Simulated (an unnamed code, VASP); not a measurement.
# LiPd: VASP beside the unnamed code

One calculation is typed for both programs; each brings its own data sets. How far apart do they land? The cell is taken from a series of runs on this material, whose earlier steps may have relaxed, scaled, displaced or heated it; both programs get it as it stands.

Method: plane waves, with VASP 6.6.1 beside it; LDA, in the unnamed code.

## (1) The starting structure

Symmetry: Pm-3m, No. 221, cubic system. The conventional cell has a = 2.977 Å, b = 2.977 Å, c = 2.977 Å, α = 90.00°, β = 90.00°, γ = 90.00°. Nearest to Li lie 8 Pd at 2.58 Å. Nearest to Pd lie 8 Li at 2.58 Å. Farther neighbours are not listed.

## (2) VASP: single point, LDA

A single point takes one fixed geometry, so differences don't come from the geometry; what else differs is listed under the comparison.

Lines of VASP's logs that name or quote its potential files are left out.

INCAR reads:

```
SYSTEM = LiPd
  PREC = Accurate
  ENCUT = 520
  EDIFF = 1E-7
  ISMEAR = 0
  SIGMA = 0.1
  LREAL = .FALSE.
  LASPH = .TRUE.
  NELM = 100
  ALGO = Normal
  ISIF = 2
  LWAVE = .FALSE.
  LCHARG = .FALSE.
  GGA = CA
  NBANDS = 14
```

POSCAR reads:

```
LiPd
1.0
    2.9770000000      0.0000000000      0.0000000000
    0.0000000000      2.9770000000      0.0000000000
    0.0000000000      0.0000000000      2.9770000000
Li Pd
1 1
Direct
    0.0000000000      0.0000000000      0.0000000000
    0.5000000000      0.5000000000      0.5000000000
```

KPOINTS reads:

```
regular mesh
0
G
  6 6 6
  0 0 0
```

PAW data sets: Li_sv and Pd (LDA family, release 64).

Launch:

```sh
$ mpirun -np 1 vasp_std > vasp.out
```

Numbers of over 12 decimals in the logs are rounded to 6 here.

Log:

```text
[banner, memory and clock lines left out]
POSCAR found type information on POSCAR LiPd
 POSCAR found :  2 types and       2 ions
 LDA part: xc-table for (Slater(with rela. corr.)+CA(PZ))
 , standard interpolation
 POSCAR, INCAR and KPOINTS ok, starting setup
 FFT: planning ... GRIDC
 FFT: planning ... GRID_SOFT
 FFT: planning ... GRID
 WAVECAR not read
 entering main loop
N       E                     dE             d eps       ncg     rms          rms(c)
DAV:   1     0.476145050261E+02    0.47615E+02   -0.56164E+03   568   0.877E+02
DAV:   2    -0.842724823220E+01   -0.56042E+02   -0.51743E+02   704   0.180E+02
DAV:   3    -0.973712674917E+01   -0.13099E+01   -0.13057E+01   706   0.273E+01
DAV:   4    -0.975936272900E+01   -0.22236E-01   -0.22233E-01   670   0.375E+00
DAV:   5    -0.975977888392E+01   -0.41615E-03   -0.41615E-03   722   0.489E-01    0.520E+00
DAV:   6    -0.942999589625E+01    0.32978E+00   -0.30476E+00   638   0.117E+01    0.187E+00
DAV:   7    -0.936172961958E+01    0.68266E-01   -0.29911E-01   638   0.399E+00    0.619E-01
DAV:   8    -0.935612313729E+01    0.56065E-02   -0.30401E-03   800   0.333E-01    0.198E-01
DAV:   9    -0.935554905636E+01    0.57408E-03   -0.47001E-04   828   0.112E-01    0.304E-02
DAV:  10    -0.935555431422E+01   -0.52579E-05   -0.15378E-05   674   0.290E-02    0.877E-03
DAV:  11    -0.935555458910E+01   -0.27488E-06   -0.14149E-06   846   0.888E-03    0.636E-04
DAV:  12    -0.935555458064E+01    0.84676E-08   -0.41377E-08   520   0.157E-03
   1 F= -.93555546E+01 E0= -.93532562E+01  d E =-.459670E-02
```

Parts of OUTCAR (step 2):

```text
 ion  position               nearest neighbor table
   1  0.000  0.000  0.000-   2 2.58   2 2.58   2 2.58   2 2.58   2 2.58   2 2.58   2 2.58   2 2.58

   2  0.500  0.500  0.500-   1 2.58   1 2.58   1 2.58   1 2.58   1 2.58   1 2.58   1 2.58   1 2.58

----------------------------------------------------------------------------------------

  volume of cell :      26.3837

  direct lattice vectors                    reciprocal lattice vectors
     2.977000000  0.000000000  0.000000000     0.335908633  0.000000000  0.000000000
     0.000000000  2.977000000  0.000000000     0.000000000  0.335908633  0.000000000
     0.000000000  0.000000000  2.977000000     0.000000000  0.000000000  0.335908633

 Following reciprocal coordinates:
            Coordinates               Weight
  0.000000  0.000000  0.000000      1.000000
  0.166667  0.000000  0.000000      6.000000
  0.333333  0.000000  0.000000      6.000000
  0.500000  0.000000  0.000000      3.000000
  0.166667  0.166667  0.000000     12.000000
  0.333333  0.166667  0.000000     24.000000
  0.500000  0.166667  0.000000     12.000000
  0.333333  0.333333  0.000000     12.000000
  0.500000  0.333333  0.000000     12.000000
  0.500000  0.500000  0.000000      3.000000
  0.166667  0.166667  0.166667      8.000000
  0.333333  0.166667  0.166667     24.000000
  0.500000  0.166667  0.166667     12.000000
  0.333333  0.333333  0.166667     24.000000
  0.500000  0.333333  0.166667     24.000000
  0.500000  0.500000  0.166667      6.000000
  0.333333  0.333333  0.333333      8.000000
  0.500000  0.333333  0.333333     12.000000
  0.500000  0.500000  0.333333      6.000000
  0.500000  0.500000  0.500000      1.000000
   k-points           NKPTS =     20   k-points in BZ     NKDIM =     20   number of bands    NBANDS=     14
   number of dos      NEDOS =    301   number of ions     NIONS =      2
   total plane-waves  NPLWV =  13824
   dimension x,y,z NGX =    24 NGY =   24 NGZ =   24
   dimension x,y,z NGXF=    48 NGYF=   48 NGZF=   48
   ions per type =               1   1
[...]
k-point     7 :       0.5000    0.1667    0.0000
  band No.  band energies     occupation
      1     -37.7369      2.00000
      2       2.1448      2.00000
      3       3.0705      2.00000
      4       3.3893      2.00000
      5       4.0423      2.00000
      6       4.8617      2.00000
      7       6.3761      0.00000
      8       7.2126      0.00000
      9      17.2874      0.00000
     10      17.5096      0.00000
     11      19.9393      0.00000
     12      21.9307      0.00000
     13      22.4906      0.00000
     14      25.0015      0.00000

 k-point     8 :       0.3333    0.3333    0.0000
  band No.  band energies     occupation
      1     -37.7348      2.00000
      2       2.5478      2.00000
      3       2.8842      2.00000
      4       4.1736      2.00000
      5       4.3352      2.00000
      6       4.4286      2.00000
      7       4.8529      2.00000
      8       9.3341      0.00000
      9      13.7894      0.00000
     10      17.2012      0.00000
     11      19.1066      0.00000
     12      23.4329      0.00000
     13      24.1461      0.00000
     14      24.7012      0.00000

 k-point     9 :       0.5000    0.3333    0.0000
  band No.  band energies     occupation
      1     -37.7323      2.00000
      2       2.6378      2.00000
      3       2.7550      2.00000
      4       4.1786      2.00000
      5       4.4073      2.00000
      6       4.4431      2.00000
      7       6.9744      0.00000
      8       7.2399      0.00000
      9      13.5678      0.00000
     10      16.3080      0.00000
     11      19.6091      0.00000
     12      23.0148      0.00000
     13      23.6031      0.00000
     14      24.5943      0.00000

------------------------ aborting loop because EDIFF is reached ----------------------------------------

  FORCE on cell =-STRESS in cart. coord.  units (eV):
  Direction    XX          YY          ZZ          XY          YZ          ZX
  --------------------------------------------------------------------------------------
  augment    90.40013    90.40013    90.40013     0.00000     0.00000     0.00000
  -------------------------------------------------------------------------------------
  Total       -1.2196599     -1.2196599     -1.2196599     -0.0000000     -0.0000000      0.0000000
  in kB      -74.0649648    -74.0649648    -74.0649648     -0.0000000     -0.0000000      0.0000000
  external PRESSURE =     -74.0649648 kB  Pullay stress =       0.0000000 kB

 VOLUME and BASIS-vectors are now :
 -----------------------------------------------------------------------------
  energy-cutoff  :      520.00
  volume of cell :       26.38
      direct lattice vectors                 reciprocal lattice vectors
     2.977000000  0.000000000  0.000000000     0.335908633  0.000000000  0.000000000
     0.000000000  2.977000000  0.000000000     0.000000000  0.335908633  0.000000000
     0.000000000  0.000000000  2.977000000     0.000000000  0.000000000  0.335908633

 POSITION                                       TOTAL-FORCE (eV/Angst)
 -----------------------------------------------------------------------------------
      0.00000      0.00000      0.00000         0.000000      0.000000      0.000000
      1.48850      1.48850      1.48850         0.000000      0.000000      0.000000
 -----------------------------------------------------------------------------------
    total drift:                                0.000000     -0.000000     -0.000000

  FREE ENERGIE OF THE ION-ELECTRON SYSTEM (eV)
  ---------------------------------------------------
  free  energy   TOTEN  =        -9.3555545806 eV

  energy  without entropy=       -9.3509578779  energy(sigma->0) =       -9.35325623

[... 11 further parts left out ...]
```

The run ends at a pressure of -7.41 GPa.

## (3) the unnamed code: single point, LDA

The unnamed code runs on its default PAW (the set named soft_2) files.

The same cell, functional (in two slightly different forms), mesh and smearing now go to the unnamed code, which takes its cutoff from its data sets.

input.yaml reads:

```yaml
crystal:
  lattice:
    - [2.977, 0.0, 0.0]
    - [0.0, 2.977, 0.0]
    - [0.0, 0.0, 2.977]
  atoms:
    - { symbol: Li, position: [0.0, 0.0, 0.0] }
    - { symbol: Pd, position: [0.5, 0.5, 0.5] }
kpoints:
  mp_grid: { grid: [6, 6, 6] }
hamiltonian:
  xc: lda
scf:
  occupations: { method: gaussian, width: 0.1 }
output:
  forces: true
  stress: true
  eigenvalues: true
```

Launch:

```sh
$ dft run input.yaml --threads 2 --pin off --max-ram 5120MiB --backend cpu --events-out ev --progress --plain --runs-dir out
```

Log:

```text
Engine: dft, x86_64-unknown-linux-gnu
Pseudopotentials: kind: paw
Pseudopotential: Li, paw, valence charge 3, recommended cutoff 420 eV (normal), Li.paw
Pseudopotential: Pd, paw, valence charge 18, recommended cutoff 420 eV (normal), Pd.paw
Functional definition: SPW92
  exchange = slater_x
  correlation = pw_c
Crystal: 2 atoms, lattice volume = 26.384 Å³
Basis set: ecut = 420 eV, 485 PW (Γ)
Bands: 15, of which v1, the nominal top of the filled ones, is band 11 counted from 1 (10 counted from 0)
Symmetry: 48 space group operations
Space group: Pm-3m (ITA 221), of the structure as read, at distance tolerance 3.0e-5 Å
k-points: 20 of 216
Non-local potential: Li, projectors of the file, l = 0: 3, l = 1: 2, l = 2: 1
Non-local potential: Pd, projectors of the file, l = 0: 2, l = 1: 2, l = 2: 2, l = 3: 1
PAW form: soft (Blöchl's): semilocal exchange-correlation on the pseudo side does not see the compensation charge
PAW frozen core: Pd, regenerated for the run's functional, and the local potential with it (the file was generated under x = pbe(κ = 0.804, μ = 0.219515), c = pbe(β = 0.066725))
PAW one-centre angular grid: Li, 110 points (default); XC on 64 Gauss nodes
PAW one-centre angular grid: Pd, 590 points (default); XC on 64 Gauss nodes
Initial density: superposition of atomic densities (neutral atoms: chi_scale 0, normalization atom), corrected by the library's trained network
Initial wavefunctions: pseudopotential atomic-orbital guess
Functional: x = slater, c = lda
SCF iter   1: F=—  HF=-7047.050422 eV  |F-HF|=—  |Δ(HF+E_count)|=         —  Δρ=1.54e-2  dr2=5.28e-2  ethr=1.77e-3  ⟨swp⟩=5.1  Hψ=1533  notcnv=0
preconditioner: auto → none  [metal: Δε(μ)=0.054 eV  Ē_g=10.473 eV  σ=0.100 eV  W_gap=0.29  n_scr=6 (ndim 8)  ℏωp=24.0 eV  f_vac=0.000  D(μ)=0.91/eV (n_scr^D=6)  sad-step TF]
SCF iter   2: F=—  HF=-7047.038936 eV  |F-HF|=—  |Δ(HF+E_count)|=   1.15e-2  Δρ=7.78e-3  dr2=1.58e-2  ethr=2.51e-4  ⟨swp⟩=1.2  Hψ=465  notcnv=0  defer=2
SCF iter   3: F=—  HF=-7047.035174 eV  |F-HF|=—  |Δ(HF+E_count)|=   3.76e-3  Δρ=9.99e-4  dr2=3.58e-4  ethr=7.50e-5  ⟨swp⟩=2.0  Hψ=395  notcnv=0  defer=3
SCF iter   4: F=—  HF=-7047.035105 eV  |F-HF|=—  |Δ(HF+E_count)|=   6.94e-5  Δρ=1.86e-4  dr2=4.91e-6  ethr=1.71e-6  ⟨swp⟩=2.0  Hψ=370  notcnv=0  defer=3
SCF iter   5: F=—  HF=-7047.035096 eV  |F-HF|=—  |Δ(HF+E_count)|=   9.04e-6  Δρ=2.63e-5  dr2=2.26e-7  ethr=2.34e-8  ⟨swp⟩=2.9  Hψ=488  notcnv=0  defer=3
SCF iter   6: F=-7047.035095 eV  HF=-7047.035095 eV  |F-HF|=2.89e-9  |Δ(HF+E_count)|=   3.47e-8  Δρ=3.79e-6  dr2=3.96e-9  ethr=4.76e-10  ⟨swp⟩=5.8  Hψ=1156  notcnv=0
SCF 1 converged in 6 iterations: F = -7047.035095 eV  dr2 = 3.96e-9
  greatest PAW one-centre occupation: 1.000 electrons in one spin orbital (limit 2), on the Li atom at site 0 (counted from 0), in its partial waves of l = 0
SCF converged after 6 iterations
Free energy (F): -7047.035095 eV
Harris-Foulkes:  -7047.035095 eV  (|F-HF|=2.89e-9)
Internal energy: -7047.030453 eV  (E = F + TS)
E sigma→0 (E₀):  -7047.032774 eV
Entropy (-TS):   -0.004642 eV (-2.321 meV/atom)
Fermi energy:    11.487697 eV
--- Per-component energies (eV) ---
  E_band       = -330.371511
  E_kinetic    = 538.456639
  E_local      = -2433.863146  (includes V_loc(G=0)·N_el)
  E_nonlocal   = 190.296841
  E_hartree    = 972.665089
  E_xc         = -178.459919
  E_vxc        = -225.384468  (∫ρ·V_xc dr)
  E_paw        = -3642.313524  (= ΣΔE_a)
  E_vpaw       = -345.211612  (= ΣTr[D̂ρ^β])
  E_aug_tail   = 0.000288  (compensation charges beyond the density's cutoff)
  E_ewald      = -2494.493455
  E_core_change = 0.680734  (= ΣΔE_core)
  E_smearing   = -0.004642  (= −TS)
  E_closure    = 0.000000  (closes the sum)
  Σ components = -7047.035095   (vs F -7047.035095, Δ=0.00e0)
--- Forces (eV/Å), atoms counted from 1 ---
  atom   1  Li    -0.00000000     0.00000000    -0.00000000
  atom   2  Pd     0.00000000    -0.00000000    -0.00000000
  max |Σ_I F_I| component: 8.50e-30 eV/Å
--- Stress (GPa, compression-positive) ---
       -7.556201      -0.000000       0.000000
       -0.000000      -7.556201       0.000000
        0.000000       0.000000      -7.556201
  P = ⅓ Tr σ = -7.5562 GPa (-75.562 kbar)
--- Band table (eV; the first three rows and the last of 20) ---
  k-point 0: bands = [... 7 lower, 8.1861, 10.7455, 10.7455, 10.7455, 20.3995, 20.3995, 20.3995, 26.6491]
  k-point 1: bands = [... 7 lower, 8.4873, 10.4593, 10.4593, 10.7690, 18.4534, 21.2093, 21.2093, 26.1874]
  k-point 2: bands = [... 7 lower, 9.7493, 9.9553, 9.9553, 10.8164, 15.3393, 23.2968, 23.2968, 25.2783]
  k-point 19: bands = [... 7 lower, 8.0484, 11.5243, 11.5243, 18.1170, 18.1170, 18.1170, 20.8849, 20.8849]
```

Wall time 0.4 s (2 threads of AMD EPYC 7R43 (Zen 3), shared host); peak memory 0.31 GiB.

In the SCF lines HF is the Harris–Foulkes energy and dr2 the Hartree energy of the density residual, in eV; the loop may stop once dr2 is under the threshold and the program's other checks hold. Hψ counts applications of the Hamiltonian.

The run ends at a pressure of -7.56 GPa.

## (4) Differences

Known differences besides the potentials themselves: the two LDA forms differ slightly; the data sets hold 21 valence electrons in the unnamed code (on its default PAW (the set named soft_2) files) and 13 in VASP; the cutoff is 420 eV in the unnamed code and 520 eV in VASP; VASP's log shows a relativistic correction to its local exchange, the unnamed code's none. Total energies have different zeros and are not compared.

Both answers:

```csv
quantity,unnamed code,VASP,difference
pressure (GPa),-7.56,-7.41,-0.15
```

## (5) Outcome

* difference in pressure (single point, LDA): -0.15 GPa

The difference in pressure is -0.15 GPa (single point, LDA), within the 1 GPa picked in this series as the mark of a large difference. The data sets hold unlike numbers of valence electrons (21 in the unnamed code and 13 in VASP), so part of the differences may come from the potentials. Such differences can come from data sets, numerical settings and the points named under the comparisons, not from the functional's error against experiment.

[Lines on the potential files, build, host, timing and source positions are cut from VASP's logs without a mark.]

[Logs are printed without paths, hosts, clocks, repeated set-up lines and the standing remarks that a program may print on its own settings, such as how far it seeks lower states.]

[Hosts, paths, dates, database ids (printed as entryN), source tags and the programs' standing remarks are cut or masked in the printed files.]

[VASP runs that did not converge can be left out without a line of their own.]
